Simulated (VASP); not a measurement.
# LuTl3 (Pm-3m) in VASP: further runs, part 2 of 3

VASP 6.6.1. The steps go on from the part before.

## 3. Electric field gradients, PBEsol (24.18 Å³/atom)

File INCAR:

```
SYSTEM = LuTl3
ALGO = Normal
EDIFF = 1E-8
ENCUT = 520
GGA = PS
ISIF = 2
ISMEAR = -1
LASPH = .TRUE.
LCHARG = .FALSE.
LEFG = .TRUE.
LREAL = .FALSE.
LWAVE = .FALSE.
NBANDS = 40
NELM = 60
PREC = Accurate
SIGMA = 0.08
```

File KPOINTS:

```
k-points
0
G
  7 7 7
  0 0 0
```

File POSCAR:

```
LuTl3
1.0
    4.5901139127      0.0000000000      0.0000000000
    0.0000000000      4.5901139127      0.0000000000
    0.0000000000      0.0000000000      4.5901139127
Lu Tl
1 3
Direct
    0.0000000000      0.0000000000      0.0000000000
    0.0000000000      0.5000000000      0.5000000000
    0.5000000000      0.0000000000      0.5000000000
    0.5000000000      0.5000000000      0.0000000000
```

Potentials or basis: VASP PAW PBE potentials, release 64 (Lu, Tl_d).

Launch:

```console
cat potpaw_PBE.64/Lu/POTCAR potpaw_PBE.64/Tl_d/POTCAR > POTCAR
mpirun -np 1 vasp_std > vasp.out
```

OUTCAR:

```text
SYSTEM = LuTl3
   EDIFF = 1E-8
   ENCUT = 520
   GGA = PS
   ISIF = 2
   ISMEAR = -1
   LASPH = .TRUE.
   LREAL = .FALSE.
   NELM = 60
   PREC = Accurate

 ion  position               nearest neighbor table
   1  0.000  0.000  0.000-   2 3.25   3 3.25   4 3.25   2 3.25   3 3.25   2 3.25   4 3.25   2 3.25
                             3 3.25   4 3.25   3 3.25   4 3.25
   2  0.000  0.500  0.500-   1 3.25   3 3.25   4 3.25   1 3.25   4 3.25   1 3.25   3 3.25   1 3.25
                             3 3.25   4 3.25   4 3.25   3 3.25
   3  0.500  0.000  0.500-   1 3.25   2 3.25   4 3.25   1 3.25   4 3.25   2 3.25   4 3.25   4 3.25
                             1 3.25   2 3.25   1 3.25   2 3.25
   4  0.500  0.500  0.000-   1 3.25   2 3.25   3 3.25   2 3.25   3 3.25   1 3.25   3 3.25   3 3.25
                             1 3.25   2 3.25   2 3.25   1 3.25

  LATTYP: Found a simple cubic cell.
 ALAT       =     4.5901139127

  Lattice vectors:

 A1 = (   4.5901139127,   0.0000000000,   0.0000000000)
 A2 = (   0.0000000000,   4.5901139127,   0.0000000000)
 A3 = (   0.0000000000,   0.0000000000,   4.5901139127)

Analysis of symmetry for initial positions (statically):
=====================================================================
 Subroutine PRICEL returns:
 Original cell was already a primitive cell.

 Routine SETGRP: Setting up the symmetry group for a
 simple cubic supercell.

 Subroutine GETGRP returns: Found 48 space group operations
 (whereof 48 operations were pure point group operations)
 out of a pool of 48 trial point group operations.

The static configuration has the point symmetry O_h .

Analysis of symmetry for dynamics (positions and initial velocities):
=====================================================================
 Subroutine PRICEL returns:
 Original cell was already a primitive cell.

 Routine SETGRP: Setting up the symmetry group for a
 simple cubic supercell.

 Subroutine GETGRP returns: Found 48 space group operations
 (whereof 48 operations were pure point group operations)
 out of a pool of 48 trial point group operations.

The dynamic configuration has the point symmetry O_h .

 Subroutine INISYM returns: Found 48 space group operations
 (whereof 48 operations are pure point group operations),
 and found     1 'primitive' translations

----------------------------------------------------------------------------------------

                                     Primitive cell

  volume of cell :      96.7098

  direct lattice vectors                    reciprocal lattice vectors
     4.590113913  0.000000000  0.000000000     0.217859517  0.000000000  0.000000000
     0.000000000  4.590113913  0.000000000     0.000000000  0.217859517  0.000000000
     0.000000000  0.000000000  4.590113913     0.000000000  0.000000000  0.217859517

  length of vectors
     4.590113913  4.590113913  4.590113913     0.217859517  0.217859517  0.217859517

  position of ions in fractional coordinates (direct lattice)
     0.000000000  0.000000000  0.000000000
     0.000000000  0.500000000  0.500000000
[... 90 lines left out ...]
   EFERMI =   0.00;   METHOD = LEGACY
   ISMEAR =    -1;   SIGMA  =   0.08  broadening in eV -4-tet -1-fermi 0-gaus
   EFERMI_NEDOS =   21; number of points for ismear=-14 and -15
   IALGO  =     38    algorithm
   IMIX   =      4    mixing-type and parameters
     AMIX     =   0.40;   BMIX     =  1.00
     AMIX_MAG =   1.60;   BMIX_MAG =  1.00
  volume/ion in A,a.u.               =      24.18       163.16
  Fermi-wavevector in a.u.,A,eV,Ry     =   1.426630  2.695940 27.691573  2.035273
  Thomas-Fermi vector in A             =   2.546886
   LORBIT       =      0    0 simple, 1 ext, 2 COOP (PROOUT), +10 PAW based schemes
   GGA     = PS    functional components
   LHFCALC =     F    Hartree Fock is set to
   AEXX    =    0.0000 exact exchange contribution
   IVDW    =     0    specifies the selected vdW correction
   LEPSILON=     F    determine dielectric tensor
   LRPA    =     F    only Hartree local field effects (RPA)
 non-spin polarized calculation
  energy-cutoff  :      520.00
  volume of cell :       96.71
 maximum number of plane-waves:      2620
 NGX is ok and might be reduce to    36
   NGX = 17   NGY = 17   NGZ = 17

 number of electron      64.0000017 magnetization

 Free energy of the ion-electron system (eV)
  ---------------------------------------------------
  ext. energy  EPLUGINS =         0.00000000
  ---------------------------------------------------
  free energy    TOTEN  =       -13.61693411 eV

  energy without entropy =      -13.58060972  energy(sigma->0) =      -13.59877191

 E-fermi :   7.1199     XC(G=0): -11.3720

 val. band max:        7.0773691848   @ k =   0.1429   0.1429   0.0000
 cond. band min:       7.1277526736   @ k =   0.1429   0.1429   0.1429
 fundamental gap:      0.0503834888
 Fermi energy:         7.1199094417

 k-point     1 :       0.0000    0.0000    0.0000
  band No.  band energies     occupation
      1     -49.6937      2.00000
      2     -20.3574      2.00000
      3     -20.3574      2.00000
      4     -20.3574      2.00000
      5      -5.1758      2.00000
      6      -5.1020      2.00000
[... 849 lines left out ...]
     39      11.4620      0.00000
     40      15.7363      0.00000

------------------------ aborting loop because EDIFF is reached ----------------------------------------

  FORCE on cell =-STRESS in cart. coord.  units (eV):
  Direction    XX          YY          ZZ          XY          YZ          ZX
  --------------------------------------------------------------------------------------
  -------------------------------------------------------------------------------------
  Total        1.3043043      1.3043043      1.3043043      0.0000000      0.0000000      0.0000000
  in kB       21.6082267     21.6082267     21.6082267      0.0000000      0.0000000      0.0000000
  external PRESSURE =      21.6082267 kB  Pullay stress =       0.0000000 kB

 VOLUME and BASIS-vectors are now :
 -----------------------------------------------------------------------------
  energy-cutoff  :      520.00
  volume of cell :       96.71
      direct lattice vectors                 reciprocal lattice vectors
     4.590113913  0.000000000  0.000000000     0.217859517  0.000000000  0.000000000
     0.000000000  4.590113913  0.000000000     0.000000000  0.217859517  0.000000000
     0.000000000  0.000000000  4.590113913     0.000000000  0.000000000  0.217859517

 POSITION                                       TOTAL-FORCE (eV/Angst)
 -----------------------------------------------------------------------------------
      0.00000      0.00000      0.00000         0.000000      0.000000      0.000000
      0.00000      2.29506      2.29506         0.000000      0.000000      0.000000
      2.29506      0.00000      2.29506         0.000000      0.000000      0.000000
      2.29506      2.29506      0.00000         0.000000      0.000000      0.000000
 -----------------------------------------------------------------------------------
    total drift:                                0.000000      0.000000      0.000000

  FREE ENERGIE OF THE ION-ELECTRON SYSTEM (eV)
  ---------------------------------------------------
  free  energy   TOTEN  =       -13.6169341139 eV

  energy  without entropy=      -13.5806097151  energy(sigma->0) =      -13.59877191

 Electric field gradients (V/A^2)
---------------------------------------------------------------------
 ion       V_xx      V_yy      V_zz      V_xy      V_xz      V_yz
---------------------------------------------------------------------
   1       0.000     0.000    -0.000     0.000     0.000    -0.000
   2     265.314  -132.657  -132.657    -0.000    -0.000     0.000
   3    -132.657   265.314  -132.657    -0.000     0.000    -0.000
   4    -132.657  -132.657   265.314    -0.000     0.000    -0.000
---------------------------------------------------------------------

 Electric field gradients after diagonalization (V/A^2)
 (convention: |V_zz| > |V_xx| > |V_yy|)
----------------------------------------------------------------------
 ion       V_xx      V_yy      V_zz     asymmetry (V_yy - V_xx)/ V_zz
----------------------------------------------------------------------
   1       0.000     0.000    -0.000       0.055
   2    -132.657  -132.657   265.314       0.000
   3    -132.657  -132.657   265.314       0.000
   4    -132.657  -132.657   265.314       0.000
----------------------------------------------------------------------

           NMR quadrupolar parameters

 Cq : quadrupolar parameter    Cq=e*Q*V_zz/h
 eta: asymmetry parameters     (V_yy - V_xx)/ V_zz
 Q  : nuclear electric quadrupole moment in mb (millibarn)
----------------------------------------------------------------------
 ion       Cq(MHz)       eta       Q (mb)
----------------------------------------------------------------------
   1      -0.000       0.055       1.000
   2       0.642       0.000       1.000
   3       0.642       0.000       1.000
   4       0.642       0.000       1.000
----------------------------------------------------------------------
```

Wall time 41 s (1 thread of Intel Xeon 6975P-C (Granite Rapids), shared host); peak memory 0.24 GiB.

Results:

| Quantity | Value |
| --- | --- |
| Free energy | -13.6169 eV |
| Pressure | 2.2 GPa |
| Band gap on the k mesh | zero (bands 32 and 33 overlap by 2.65 eV) |
| Largest electric field gradient by atom | Lu +0.0; Tl +265.3 V/Å² |

Electric field gradients, principal values (V/Å²):
| atom | least | middle | greatest (by size) |
| --- | --- | --- | --- |
| 1 Lu | 0.000 | 0.000 | 0.000 |
| 2 Tl | -132.657 | -132.657 | 265.314 |
| 3 Tl | -132.657 | -132.657 | 265.314 |
| 4 Tl | -132.657 | -132.657 | 265.314 |

Caveat: without QUAD_EFG the Cq values of the log hold for a quadrupole moment of 1 mb, not for the nuclei; the PAW data sets were made with another functional, which shifts forces and pressure a little; spin-orbit coupling is left out, which moves the levels of the heavy elements.

## 4. Electric field gradients, PBEsol (24.93 Å³/atom)

This run uses another cell than the first one, of 24.93 Å³/atom.

File INCAR:

```
ALGO     = Normal         # electronic algorithm
EDIFF    = 1E-8           # SCF threshold, eV
ENCUT    = 520            # plane-wave cutoff, eV
GGA      = PS             # functional
ISIF     = 2              # what is computed and relaxed
ISMEAR   = -1             # smearing method
LASPH    = True           # aspherical terms in the spheres
LCHARG   = False          # write CHGCAR
LEFG     = True         
LREAL    = False          # projectors in reciprocal space
LWAVE    = False          # write WAVECAR
NBANDS   = 40             # bands
NELM     = 80             # most SCF steps
PREC     = Accurate       # precision mode
SIGMA    = 0.08           # smearing width, eV
```

File KPOINTS:

```
k-points
0
Gamma
  7 7 7
```

File POSCAR:

```
LuTl3
1.0
    4.6374380109      0.0000000000      0.0000000000
    0.0000000000      4.6374380109      0.0000000000
    0.0000000000      0.0000000000      4.6374380109
Lu Tl
1 3
Direct
    0.0000000000      0.0000000000      0.0000000000
    0.0000000000      0.5000000000      0.5000000000
    0.5000000000      0.0000000000      0.5000000000
    0.5000000000      0.5000000000      0.0000000000
```

Potentials or basis: VASP PAW PBE potentials, release 64 (Lu, Tl_d).

Launch:

```console
cat potpaw_PBE.64/Lu/POTCAR potpaw_PBE.64/Tl_d/POTCAR > POTCAR
mpirun -np 1 vasp_std > vasp.out
```

OUTCAR:

```text
EDIFF = 1E-8
   ENCUT = 520
   GGA = PS
   ISIF = 2
   ISMEAR = -1
   LASPH = True
   LREAL = False
   NELM = 80
   PREC = Accurate

 ion  position               nearest neighbor table
   1  0.000  0.000  0.000-   2 3.28   3 3.28   4 3.28   2 3.28   3 3.28   2 3.28   4 3.28   2 3.28
                             3 3.28   4 3.28   3 3.28   4 3.28
   2  0.000  0.500  0.500-   1 3.28   3 3.28   4 3.28   1 3.28   4 3.28   1 3.28   3 3.28   1 3.28
                             3 3.28   4 3.28   4 3.28   3 3.28
   3  0.500  0.000  0.500-   1 3.28   2 3.28   4 3.28   1 3.28   4 3.28   2 3.28   4 3.28   4 3.28
                             1 3.28   2 3.28   1 3.28   2 3.28
   4  0.500  0.500  0.000-   1 3.28   2 3.28   3 3.28   2 3.28   3 3.28   1 3.28   3 3.28   3 3.28
                             1 3.28   2 3.28   2 3.28   1 3.28

  LATTYP: Found a simple cubic cell.
 ALAT       =     4.6374380109

[... 1084 lines left out ...]
   1      -0.000    -0.000    -0.000    -0.000     0.000     0.000
   2     257.745  -128.873  -128.873    -0.000    -0.000    -0.000
   3    -128.873   257.745  -128.873     0.000    -0.000     0.000
   4    -128.873  -128.873   257.745     0.000    -0.000     0.000
---------------------------------------------------------------------

 Electric field gradients after diagonalization (V/A^2)
 (convention: |V_zz| > |V_xx| > |V_yy|)
----------------------------------------------------------------------
 ion       V_xx      V_yy      V_zz     asymmetry (V_yy - V_xx)/ V_zz
----------------------------------------------------------------------
   1      -0.000    -0.000    -0.000      -0.144
   2    -128.873  -128.873   257.745       0.000
   3    -128.873  -128.873   257.745       0.000
   4    -128.873  -128.873   257.745       0.000
----------------------------------------------------------------------

           NMR quadrupolar parameters

 Cq : quadrupolar parameter    Cq=e*Q*V_zz/h
 eta: asymmetry parameters     (V_yy - V_xx)/ V_zz
 Q  : nuclear electric quadrupole moment in mb (millibarn)
----------------------------------------------------------------------
 ion       Cq(MHz)       eta       Q (mb)
----------------------------------------------------------------------
   1      -0.000      -0.144       1.000
   2       0.623       0.000       1.000
   3       0.623       0.000       1.000
   4       0.623       0.000       1.000
----------------------------------------------------------------------
```

OSZICAR:

```text
N       E                     dE             d eps       ncg     rms          rms(c)
DAV:   1     0.433704185594E+03    0.43370E+03   -0.29717E+04  2344   0.440E+03
DAV:   2     0.196734583772E+02   -0.41403E+03   -0.39563E+03  1944   0.639E+02
DAV:   3    -0.123054188879E+02   -0.31979E+02   -0.31093E+02  1824   0.111E+02
DAV:   4    -0.139795536571E+02   -0.16741E+01   -0.16593E+01  2168   0.226E+01
DAV:   5    -0.140284203613E+02   -0.48867E-01   -0.48844E-01  2152   0.352E+00    0.783E+00
DAV:   6    -0.137174849581E+02    0.31094E+00   -0.64364E-01  2152   0.848E+00    0.486E+00
DAV:   7    -0.136457634418E+02    0.71722E-01   -0.25831E-01  2192   0.372E+00    0.162E+00
DAV:   8    -0.136408562739E+02    0.49072E-02   -0.27776E-02  2264   0.140E+00    0.196E-01
DAV:   9    -0.136409242332E+02   -0.67959E-04   -0.11364E-03  2112   0.211E-01    0.121E-01
DAV:  10    -0.136409707241E+02   -0.46491E-04   -0.16553E-04  2232   0.112E-01    0.179E-02
DAV:  11    -0.136409659512E+02    0.47729E-05   -0.28844E-05  2296   0.684E-02    0.105E-02
DAV:  12    -0.136409669837E+02   -0.10325E-05   -0.34703E-06  2272   0.184E-02    0.211E-03
DAV:  13    -0.136409669495E+02    0.34233E-07   -0.34385E-07  2528   0.648E-03    0.894E-04
DAV:  14    -0.136409669207E+02    0.28784E-07   -0.10010E-07  1992   0.265E-03    0.409E-04
DAV:  15    -0.136409668761E+02    0.44534E-07   -0.63139E-09  1040   0.933E-04    0.113E-04
DAV:  16    -0.136409668750E+02    0.11842E-08   -0.21447E-09   888   0.535E-04
   1 F= -.13640967E+02 E0= -.13621571E+02  d E =-.387911E-01
```

stdout:

```text
POSCAR found type information on POSCAR LuTl
 POSCAR found :  2 types and       4 ions
 scaLAPACK will be used
 -----------------------------------------------------------------------------
|                                                                             |
|                                                                             |
|     You enforced a specific xc type in the INCAR file but a different       |
|     I HOPE YOU KNOW WHAT YOU ARE DOING!                                     |
|                                                                             |
 -----------------------------------------------------------------------------

 LDA part: xc-table for (Slater+PW92), standard interpolation
 POSCAR, INCAR and KPOINTS ok, starting setup
 FFT: planning ... GRIDC
 FFT: planning ... GRID_SOFT
 FFT: planning ... GRID
 WAVECAR not read
 entering main loop
ion   1

ion   2

ion   3

ion   4
```

Wall time 43 s (1 thread of Intel Xeon 6975P-C (Granite Rapids), shared host); peak memory 0.25 GiB.

What came out:

| Item | Value |
| --- | --- |
| Free energy | -13.6410 eV |
| Pressure | 0.2 GPa |
| Band gap on the k mesh | zero (bands 32 and 33 overlap by 2.57 eV) |
| Largest electric field gradient by atom | Lu -0.0; Tl +257.7 V/Å² |

Electric field gradients, principal values (V/Å²):
```
atom     least    middle  greatest (by size)
1 Lu     0.000     0.000               0.000
2 Tl  -128.873  -128.873             257.745
3 Tl  -128.873  -128.873             257.745
4 Tl  -128.873  -128.873             257.745
```

Caveat: without QUAD_EFG the Cq values of the log hold for a quadrupole moment of 1 mb, not for the nuclei; the PAW data sets were made with another functional, which shifts forces and pressure a little; spin-orbit coupling is left out, which moves the levels of the heavy elements.

(Part 2 of 3 ends here.)
